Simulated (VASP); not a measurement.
**What goes wrong when BiTeBr is relaxed with a bad input**

Aim: see how common mistakes in a VASP relaxation show up, on BiTeBr. The starting structure is a computed structure from the Materials Project. The first relaxation on each setting starts from this cell expanded by 3 % in volume.

Main program and level: VASP 6.6.1; Kohn-Sham DFT with plane waves and PAW; PBEsol.

### Step 1. Starting point

It takes space group P3m1 (No. 156, trigonal). The conventional cell has a = 4.310 Å, b = 4.310 Å, c = 6.808 Å, α = 90.00°, β = 90.00°, γ = 120.00°. Bi has 3 Te at 3.03 Å and 3 Br at 3.11 Å nearest. Nearest to Te lie 3 Bi at 3.03 Å. Nearest to Br lie 3 Bi at 3.11 Å. Farther neighbours and most contacts between anions are not listed.

As a file:

```xyz
3
Lattice="4.3096 0.0000 0.0000 -2.1548 3.7322 0.0000 0.0000 0.0000 6.8078" Properties=species:S:1:pos:R:3 pbc="T T T"
Bi    0.0000    0.0000    0.0419
Te    0.0000    2.4882    1.7764
Br    2.1548    1.2441    4.9896
```

### Step 2. Reference relaxation

This run starts from the cell of an earlier relaxation, which isn't shown; the restart sets up the plane waves anew.

Input file INCAR:

```
SYSTEM = BiTeBr
PREC = Accurate
ENCUT = 450
EDIFF = 1E-06
NELM = 100
ISMEAR = 0
SIGMA = 0.03
LREAL = .FALSE.
ALGO = Normal
GGA = PS
NBANDS = 20
LORBIT = 11
LWAVE = .FALSE.
LCHARG = .FALSE.
KPAR = 16
IBRION = 2
NSW = 50
ISIF = 3
EDIFFG = -0.006
```

Input file POSCAR:

```
BiTeBr
1.0
    4.2621295952      0.0000000000      0.0000000000
   -2.1310647977      3.6911125037      0.0000000000
    0.0000000000      0.0000000000      6.5297667403
Bi Te Br
1 1 1
Direct
    0.0000000000      0.0000000000      0.0060340190
    0.3333333333      0.6666666667      0.2727204210
    0.6666666667      0.3333333333      0.7212455600
```

Input file KPOINTS:

```
Automatic mesh
0
Gamma
6 6 4
0 0 0
```

Potentials, in the order of the species: Bi_d, Te and Br (PBE family, release 64).

Started as:

```console
$ mpirun -np 16 vasp_std
```

What it wrote:

```text
[banner, memory and clock lines left out]
running   16 mpi-ranks, on    1 nodes
 distrk:  each k-point on    1 cores,   16 groups
 distr:  one band on    1 cores,    1 groups

 POSCAR found type information on POSCAR BiTeBr
 POSCAR found :  3 types and       3 ions
|                                                                             |
|           W    W    AA    RRRRR   N    N  II  N    N   GGGG   !!!           |
|           W    W   A  A   R    R  NN   N  II  NN   N  G    G  !!!           |
|           W    W  A    A  R    R  N N  N  II  N N  N  G       !!!           |
|           W WW W  AAAAAA  RRRRR   N  N N  II  N  N N  G  GGG   !            |
|           WW  WW  A    A  R   R   N   NN  II  N   NN  G    G                |
|           W    W  A    A  R    R  N    N  II  N    N   GGGG   !!!           |
|                                                                             |
|     For optimal performance we recommend to set                             |
|       NCORE = 2 up to number-of-cores-per-socket                            |
|     NCORE specifies how many cores store one orbital (NPAR=cpu/NCORE).      |
|     This setting can greatly improve the performance of VASP for DFT.       |
|     The default, NCORE=1 might be grossly inefficient on modern             |
|     multi-core architectures or massively parallel machines. Do your        |
|     Unfortunately you need to use the default for GW and RPA                |
|     calculations (for HF NCORE is supported but not extensively tested      |
|     yet).                                                                   |
|                                                                             |

|                                                                             |
|               ----> ADVICE to this user running VASP <----                  |
|                                                                             |
|     You enforced a specific xc type in the INCAR file but a different       |
|     [... a line on the potential file left out ...]
|     I HOPE YOU KNOW WHAT YOU ARE DOING!                                     |
|                                                                             |

 LDA part: xc-table for (Slater+PW92), standard interpolation
 POSCAR, INCAR and KPOINTS ok, starting setup
 FFT: planning ... GRIDC
 FFT: planning ... GRID_SOFT
 FFT: planning ... GRID
 WAVECAR not read
 entering main loop
       N       E                     dE             d eps       ncg     rms          rms(c)
DAV:   1     0.217698238657E+03    0.21770E+03   -0.11953E+04   968   0.118E+03
DAV:   2     0.780830977631E+01   -0.20989E+03   -0.20308E+03  1128   0.306E+02
DAV:   3    -0.107948618688E+02   -0.18603E+02   -0.18410E+02  1168   0.101E+02
DAV:   4    -0.113337779634E+02   -0.53892E+00   -0.53826E+00  1108   0.205E+01
DAV:   5    -0.113548939660E+02   -0.21116E-01   -0.21115E-01  1416   0.379E+00    0.561E+00
DAV:   6    -0.110888930580E+02    0.26600E+00   -0.81957E-01  1116   0.532E+00    0.381E+00
DAV:   7    -0.110859520579E+02    0.29410E-02   -0.20866E-01  1172   0.213E+00    0.128E+00
DAV:   8    -0.110847479032E+02    0.12042E-02   -0.15942E-02  1100   0.879E-01    0.468E-01
DAV:   9    -0.110850557260E+02   -0.30782E-03   -0.28273E-03  1120   0.365E-01    0.971E-02
DAV:  10    -0.110850509861E+02    0.47399E-05   -0.19063E-04  1312   0.820E-02    0.561E-02
DAV:  11    -0.110850764336E+02   -0.25448E-04   -0.70099E-05  1100   0.424E-02    0.188E-02
DAV:  12    -0.110850760280E+02    0.40563E-06   -0.48003E-06  1124   0.144E-02
   1 F= -.11085076E+02 E0= -.11085076E+02  d E =-.110851E+02
[... from here on, the cycles between the ionic steps are left out ...]
   2 F= -.11085089E+02 E0= -.11085089E+02  d E =-.131257E-04
   3 F= -.11084864E+02 E0= -.11084864E+02  d E =0.211578E-03
   4 F= -.11085075E+02 E0= -.11085075E+02  d E =0.121940E-05
   5 F= -.11085084E+02 E0= -.11085084E+02  d E =-.819785E-05
   6 F= -.11085086E+02 E0= -.11085086E+02  d E =-.103916E-04
   7 F= -.11085087E+02 E0= -.11085087E+02  d E =-.111544E-04
   8 F= -.11085088E+02 E0= -.11085088E+02  d E =-.115769E-04
 curvature:  -0.04 expect dE=-0.119E-05 dE for cont linesearch -0.630E-06
 ZBRENT: accuracy reached
 trial: gam= 0.00000 g(F)=  0.926E-05 g(S)=  0.175E-04 ort =-0.213E-04 (trialstep = 0.101E+01)
 search vector abs. value=  0.267E-04
 bond charge predicted
       N       E                     dE             d eps       ncg     rms          rms(c)
DAV:   1    -0.110852714385E+02   -0.18353E-03   -0.53143E-03  1232   0.872E-01    0.739E-02
DAV:   2    -0.110851177358E+02    0.15370E-03   -0.30676E-04  1284   0.218E-01    0.303E-02
DAV:   3    -0.110850852045E+02    0.32531E-04   -0.12959E-04  1264   0.128E-01    0.847E-03
DAV:   4    -0.110850858160E+02   -0.61146E-06   -0.39749E-06   968   0.139E-02
   9 F= -.11085086E+02 E0= -.11085086E+02  d E =0.178890E-05
 trial-energy change:    0.000002  1 .order   -0.000014   -0.000027   -0.000001
 step:   1.0559(harm=  1.0559)  dis= 0.00046  next Energy=   -11.085102 (dE=-0.141E-04)
 reached required accuracy - stopping structural energy minimisation
```

Elapsed: 31 s, on 16 MPI ranks of AMD EPYC 7R43, shared host; peak memory 4 GiB; 7.4 min of CPU time.

Lines that name or quote the potential files are left out of all logs, and their timing lines are given in words.

OUTCAR, selected parts (step 2):

```text
ion  position               nearest neighbor table
   1  0.000  0.000  0.006-   2 3.01   2 3.01   2 3.01   3 3.08   3 3.08   3 3.08
   2  0.333  0.667  0.273-   1 3.01   1 3.01   1 3.01
   3  0.667  0.333  0.721-   1 3.08   1 3.08   1 3.08

  LATTYP: Found a hexagonal cell.
 ALAT       =     4.2621295952
 C/A-ratio  =     1.5320432179

 Subroutine GETGRP returns: Found  6 space group operations
 (whereof  6 operations were pure point group operations)

The static configuration has the point symmetry C_3v.

 Found     24 irreducible k-points:

   k-points           NKPTS =     24   k-points in BZ     NKDIM =     24   number of bands    NBANDS=     20

   dimension x,y,z NGX =    30 NGY =   30 NGZ =   48
   dimension x,y,z NGXF=    60 NGYF=   60 NGZF=   96

   ENCUT  =  450.0 eV  33.07 Ry    5.75 a.u.   7.37  7.37 11.29*2*pi/ulx,y,z

   NELECT =      28.0000    total number of electrons

 k-points in reciprocal lattice and weights: Automatic mesh
   0.00000000  0.00000000  0.00000000       0.007
   0.16666667  0.00000000  0.00000000       0.042
   0.33333333 -0.00000000  0.00000000       0.042
   0.50000000 -0.00000000  0.00000000       0.021
   0.16666667  0.16666667  0.00000000       0.042
   0.33333333  0.16666667  0.00000000       0.083
   0.33333333  0.33333333  0.00000000       0.014
   0.00000000  0.00000000  0.25000000       0.014
   0.16666667  0.00000000  0.25000000       0.042
[...]
0.33333333  0.16666667  0.50000000       0.083
   0.33333333  0.33333333  0.50000000       0.014

 average (electrostatic) potential at core
       1-106.8067       2 -89.8023       3 -61.4185

 E-fermi :   3.8368

 k-point     1 :       0.0000    0.0000    0.0000
  band No.  band energies     occupation
    ...
     10       1.7246      2.00000
     11       1.7246      2.00000
     12       2.8141      2.00000
     13       3.0160      2.00000
     14       3.0160      2.00000
     15       5.2853      0.00000
     16       6.0723      0.00000
     17       6.0723      0.00000
     18      10.0277      0.00000
     19      10.7126      0.00000
    ...

 k-point     2 :       0.1667    0.0000    0.0000
  band No.  band energies     occupation
    ...
     10       1.2602      2.00000
     11       1.4223      2.00000
     12       2.8136      2.00000
     13       2.9366      2.00000
     14       3.3264      2.00000
     15       5.4404      0.00000
     16       6.2614      0.00000
     17       6.3151      0.00000
     18       9.5457      0.00000
     19      10.5359      0.00000
    ...

 k-point     3 :       0.3333   -0.0000    0.0000
  band No.  band energies     occupation
    ...
     10       0.4627      2.00000
     11       0.9404      2.00000
     12       2.0327      2.00000
     13       2.7711      2.00000
     14       3.1896      2.00000
     15       5.4836      0.00000
     16       6.5314      0.00000
     17       7.2367      0.00000
     18       8.5560      0.00000
     19      11.1295      0.00000
    ...

  Total        0.0011191      0.0011191     -0.0055198     -0.0000000      0.0000000      0.0000000
  in kB        0.0174484      0.0174484     -0.0860609     -0.0000000      0.0000000      0.0000000
  external PRESSURE =      -0.0170547 kB  Pullay stress =       0.0000000 kB

  energy-cutoff  :      450.00
  volume of cell :      102.76
      direct lattice vectors                 reciprocal lattice vectors
     4.262892178 -0.000000000  0.000000000     0.234582522  0.135436282 -0.000000000
    -2.131446089  3.691772919 -0.000000000     0.000000000  0.270872565 -0.000000000
     0.000000000  0.000000000  6.529588447    -0.000000000  0.000000000  0.153149009

 POSITION                                       TOTAL-FORCE (eV/Angst)
 -----------------------------------------------------------------------------------
      0.00000      0.00000      0.03924        -0.000000     -0.000000     -0.004478
     -0.00000      2.46118      1.78029         0.000000     -0.000000      0.001970
      2.13145      1.23059      4.71006         0.000000      0.000000      0.002508
 -----------------------------------------------------------------------------------
    total drift:                               -0.000000     -0.000000     -0.001856

  FREE ENERGIE OF THE ION-ELECTRON SYSTEM (eV)
  ---------------------------------------------------
  free  energy   TOTEN  =       -11.0850858160 eV

  energy  without entropy=      -11.0850858160  energy(sigma->0) =      -11.08508582

 reached required accuracy - stopping structural energy minimisation

 total charge
# of ion       s       p       d       tot
------------------------------------------
    1        1.612   1.082   9.954  12.648
    2        1.403   1.922   0.023   3.348
    3        1.614   3.184   0.013   4.811
--------------------------------------------------
tot          4.629   6.188   9.990  20.807

[... 3 further parts left out ...]
```

Logs of long relaxations may skip ionic steps without a mark.

The PAW data sets were made with PBE, which is usual practice but a small mismatch for other functionals. The run keeps the 6 symmetry operations of its start, so it cannot find a distortion of lower symmetry.

The reference relaxation ends at 34.253 Å³ an atom. Pressures at 0.985 and 1.015 times this volume, from two more relaxations that aren't shown, give a bulk modulus of 17.5 GPa.

### Step 3. Relaxation with a leftover external pressure of 100 kbar

A slip made on purpose: a leftover external pressure of 100 kbar. Against step 2 the input has PSTRESS = 100 (also changed: NELM).

Changes to INCAR since step 2:

```diff
@@ -4,3 +4,3 @@
 EDIFF = 1E-06
-NELM = 100
+NELM = 60
 ISMEAR = 0
@@ -19 +19,2 @@
 EDIFFG = -0.006
+PSTRESS = 100
```

Input file POSCAR:

```
BiTeBr
1.0
    4.3522974817      0.0000000000      0.0000000000
   -2.1761487409      3.7692001840      0.0000000000
    0.0000000000      0.0000000000      6.8751812991
Bi Te Br
1 1 1
Direct
    0.0000000000      0.0000000000      0.0061479500
    0.3333333333      0.6666666667      0.2609319900
    0.6666666667      0.3333333333      0.7329200600
```

KPOINTS is that of step 2.

Started as:

```console
$ mpirun -np 16 vasp_std
```

What it wrote:

```text
[banner, memory and clock lines left out]
running   16 mpi-ranks, on    1 nodes
[...]
[... a notice as in an earlier step ...]

 [... a notice as in an earlier step ...]

 LDA part: xc-table for (Slater+PW92), standard interpolation
 POSCAR, INCAR and KPOINTS ok, starting setup
[...]
entering main loop
       N       E                     dE             d eps       ncg     rms          rms(c)
DAV:   1     0.217388821228E+03    0.21739E+03   -0.11841E+04   960   0.116E+03
DAV:   2     0.869043130258E+01   -0.20870E+03   -0.20143E+03  1112   0.300E+02
DAV:   3    -0.107541239501E+02   -0.19445E+02   -0.19207E+02  1188   0.103E+02
DAV:   4    -0.113389083806E+02   -0.58478E+00   -0.58414E+00  1124   0.212E+01
[...]
DAV:  10    -0.110371634588E+02   -0.65162E-05   -0.27186E-04  1392   0.931E-02    0.741E-02
DAV:  11    -0.110372011112E+02   -0.37652E-04   -0.85032E-05  1120   0.477E-02    0.213E-02
DAV:  12    -0.110372015923E+02   -0.48103E-06   -0.48746E-06  1136   0.153E-02
   1 F= -.39977091E+01 E0= -.39977091E+01  d E =-.399771E+01
[... from here on, the cycles between the ionic steps are left out ...]
   2 F= -.34823187E+01 E0= -.34823187E+01  d E =0.515390E+00
   3 F= -.49642400E+01 E0= -.49642400E+01  d E =-.966531E+00
   4 F= -.49667079E+01 E0= -.49667079E+01  d E =-.968999E+00
   5 F= -.51717152E+01 E0= -.51717152E+01  d E =-.205007E+00
   6 F= -.52773189E+01 E0= -.52773189E+01  d E =-.310611E+00
   7 F= -.54039355E+01 E0= -.54039355E+01  d E =-.126617E+00
   8 F= -.54324477E+01 E0= -.54324477E+01  d E =-.155129E+00
   9 F= -.54631384E+01 E0= -.54631384E+01  d E =-.306907E-01
  10 F= -.54643880E+01 E0= -.54643880E+01  d E =-.319403E-01
  11 F= -.54654524E+01 E0= -.54654524E+01  d E =-.106441E-02
  12 F= -.54692589E+01 E0= -.54692589E+01  d E =-.487085E-02
  13 F= -.54692566E+01 E0= -.54692566E+01  d E =-.486856E-02
  14 F= -.54692932E+01 E0= -.54692932E+01  d E =-.366029E-04
  15 F= -.54693304E+01 E0= -.54693304E+01  d E =-.738606E-04
  16 F= -.54693371E+01 E0= -.54693371E+01  d E =-.663649E-05
 trial-energy change:   -0.000007  1 .order   -0.000008   -0.000015   -0.000000
 step:   1.3461(harm=  1.3461)  dis= 0.00045  next Energy=    -5.469338 (dE=-0.793E-05)
 reached required accuracy - stopping structural energy minimisation
```

The job ended after 71 s (16 MPI ranks; peak memory 4.4 GiB).

Parts of OUTCAR (step 3):

```text
  Total        5.1318736      5.1318736      5.1416964     -0.0000000      0.0000000      0.0000000
  in kB       99.7933656     99.7933656     99.9843788     -0.0000000      0.0000000      0.0000000
  external PRESSURE =      -0.1429634 kB  Pullay stress =     100.0000000 kB

 POSITION                                       TOTAL-FORCE (eV/Angst)
 -----------------------------------------------------------------------------------
     -0.00000      0.00000      0.04252        -0.000000      0.000000      0.003159
     -0.00000      2.29700      1.83774         0.000000     -0.000000     -0.002006
      1.98926      1.14850      4.13025         0.000000     -0.000000     -0.001153
 -----------------------------------------------------------------------------------
    total drift:                               -0.000000     -0.000000      0.002285

  FREE ENERGIE OF THE ION-ELECTRON SYSTEM (eV)
  ---------------------------------------------------
  free  energy   TOTEN  =       -10.6118368170 eV

  energy  without entropy=      -10.6118368170  energy(sigma->0) =      -10.61183682

[... 2 parts as in an earlier step ...]

[... 2 further parts left out ...]
[key lines of the parts left out:]
E-fermi :   7.2107
```

With a leftover external pressure of 100 kbar the cell ends at 27.464 Å³ an atom, -19.82 % from the reference.

### Step 4. Relaxation with too few electronic steps

A slip made on purpose: too few electronic steps. Against step 2 the input has NELM = 4 (also changed: NSW).

Changes to INCAR since step 3:

```diff
@@ -4,3 +4,3 @@
 EDIFF = 1E-06
-NELM = 60
+NELM = 4
 ISMEAR = 0
@@ -16,5 +16,4 @@
 IBRION = 2
-NSW = 50
+NSW = 30
 ISIF = 3
 EDIFFG = -0.006
-PSTRESS = 100
```

POSCAR is that of step 3.

KPOINTS is that of step 3.

Started as:

```console
$ mpirun -np 16 vasp_std
```

What it wrote:

```text
[... set-up lines as in an earlier step ...]
 entering main loop
       N       E                     dE             d eps       ncg     rms          rms(c)
[... 4 cycles as in an earlier step ...]
 -----------------------------------------------------------------------------
|                                                                             |
|           W    W    AA    RRRRR   N    N  II  N    N   GGGG   !!!           |
|           W    W   A  A   R    R  NN   N  II  NN   N  G    G  !!!           |
|           W    W  A    A  R    R  N N  N  II  N N  N  G       !!!           |
|           W WW W  AAAAAA  RRRRR   N  N N  II  N  N N  G  GGG   !            |
|           WW  WW  A    A  R   R   N   NN  II  N   NN  G    G                |
|           W    W  A    A  R    R  N    N  II  N    N   GGGG   !!!           |
|                                                                             |
|     The electronic self-consistency was not achieved in the given           |
|     number of steps (NELM). The forces and other quantities evaluated       |
[...]
|     The electronic self-consistency was not achieved in the given           |
[... from here on, the cycles between the ionic steps are left out ...]
   2 F= -.83433351E+01 E0= -.83433351E+01  d E =0.299557E+01
[...]
|     The electronic self-consistency was not achieved in the given           |
   3 F= -.77168721E+01 E0= -.77168721E+01  d E =0.362204E+01
   5 F= -.10486617E+02 E0= -.10486617E+02  d E =-.220342E+01
   7 F= -.10881418E+02 E0= -.10881418E+02  d E =-.259822E+01
   9 F= -.11004369E+02 E0= -.11004369E+02  d E =-.272117E+01
  11 F= -.11051758E+02 E0= -.11051758E+02  d E =-.276916E-01
  13 F= -.11025681E+02 E0= -.11025681E+02  d E =-.161494E-02
  15 F= -.11073212E+02 E0= -.11073212E+02  d E =-.312664E-01
  17 F= -.11023232E+02 E0= -.11023232E+02  d E =0.655157E-02
  19 F= -.11026211E+02 E0= -.11026211E+02  d E =0.357293E-02
  21 F= -.11028709E+02 E0= -.11028709E+02  d E =0.107494E-02
  23 F= -.11029233E+02 E0= -.11029233E+02  d E =0.550764E-03
  25 F= -.11029358E+02 E0= -.11029358E+02  d E =0.426026E-03
  27 F= -.11029389E+02 E0= -.11029389E+02  d E =0.395146E-03
  29 F= -.11029396E+02 E0= -.11029396E+02  d E =0.387466E-03
  30 F= -.11029398E+02 E0= -.11029398E+02  d E =0.386180E-03
[...]
opt :   0.0001  next Energy=   -11.029398 (dE= 0.386E-03)
```

Elapsed: 78 s, on 16 MPI ranks; peak memory 4.5 GiB.

OUTCAR, selected parts (step 4):

```text
  Total       -1.6983828     -1.6983828     -1.3472398      0.0000000     -0.0000000      0.0000000
  in kB      -25.3984940    -25.3984940    -20.1473192      0.0000000     -0.0000000      0.0000000
  external PRESSURE =     -23.6481024 kB  Pullay stress =       0.0000000 kB

 POSITION                                       TOTAL-FORCE (eV/Angst)
 -----------------------------------------------------------------------------------
      0.00000     -0.00000      0.02361         0.000000     -0.000000      0.393342
     -0.00000      2.53003      1.79873        -0.000000      0.000000     -0.573481
      2.19107      1.26501      4.61987         0.000000     -0.000000      0.180139
 -----------------------------------------------------------------------------------
    total drift:                                0.000000      0.000000      0.002939

  FREE ENERGIE OF THE ION-ELECTRON SYSTEM (eV)
  ---------------------------------------------------
  free  energy   TOTEN  =       -11.0293975112 eV

  energy  without entropy=      -11.0293975112  energy(sigma->0) =      -11.02939751

[... 1 part as in an earlier step ...]

[... 2 further parts left out ...]
[key lines of the parts left out:]
E-fermi :   3.4602
```

The relaxation used up its 30 ionic steps (NSW) before forces and stress met EDIFFG.

(Part 1 of 2 ends here.)

[Lines on the potential files, build, host, timing and source positions are cut from VASP's logs without a mark.]

[Logs are printed without paths, hosts, clocks, repeated set-up lines and the standing remarks that a program may print on its own settings, such as how far it seeks lower states.]

[Hosts, paths, dates, database ids (printed as entryN), source tags and the programs' standing remarks are cut or masked in the printed files.]
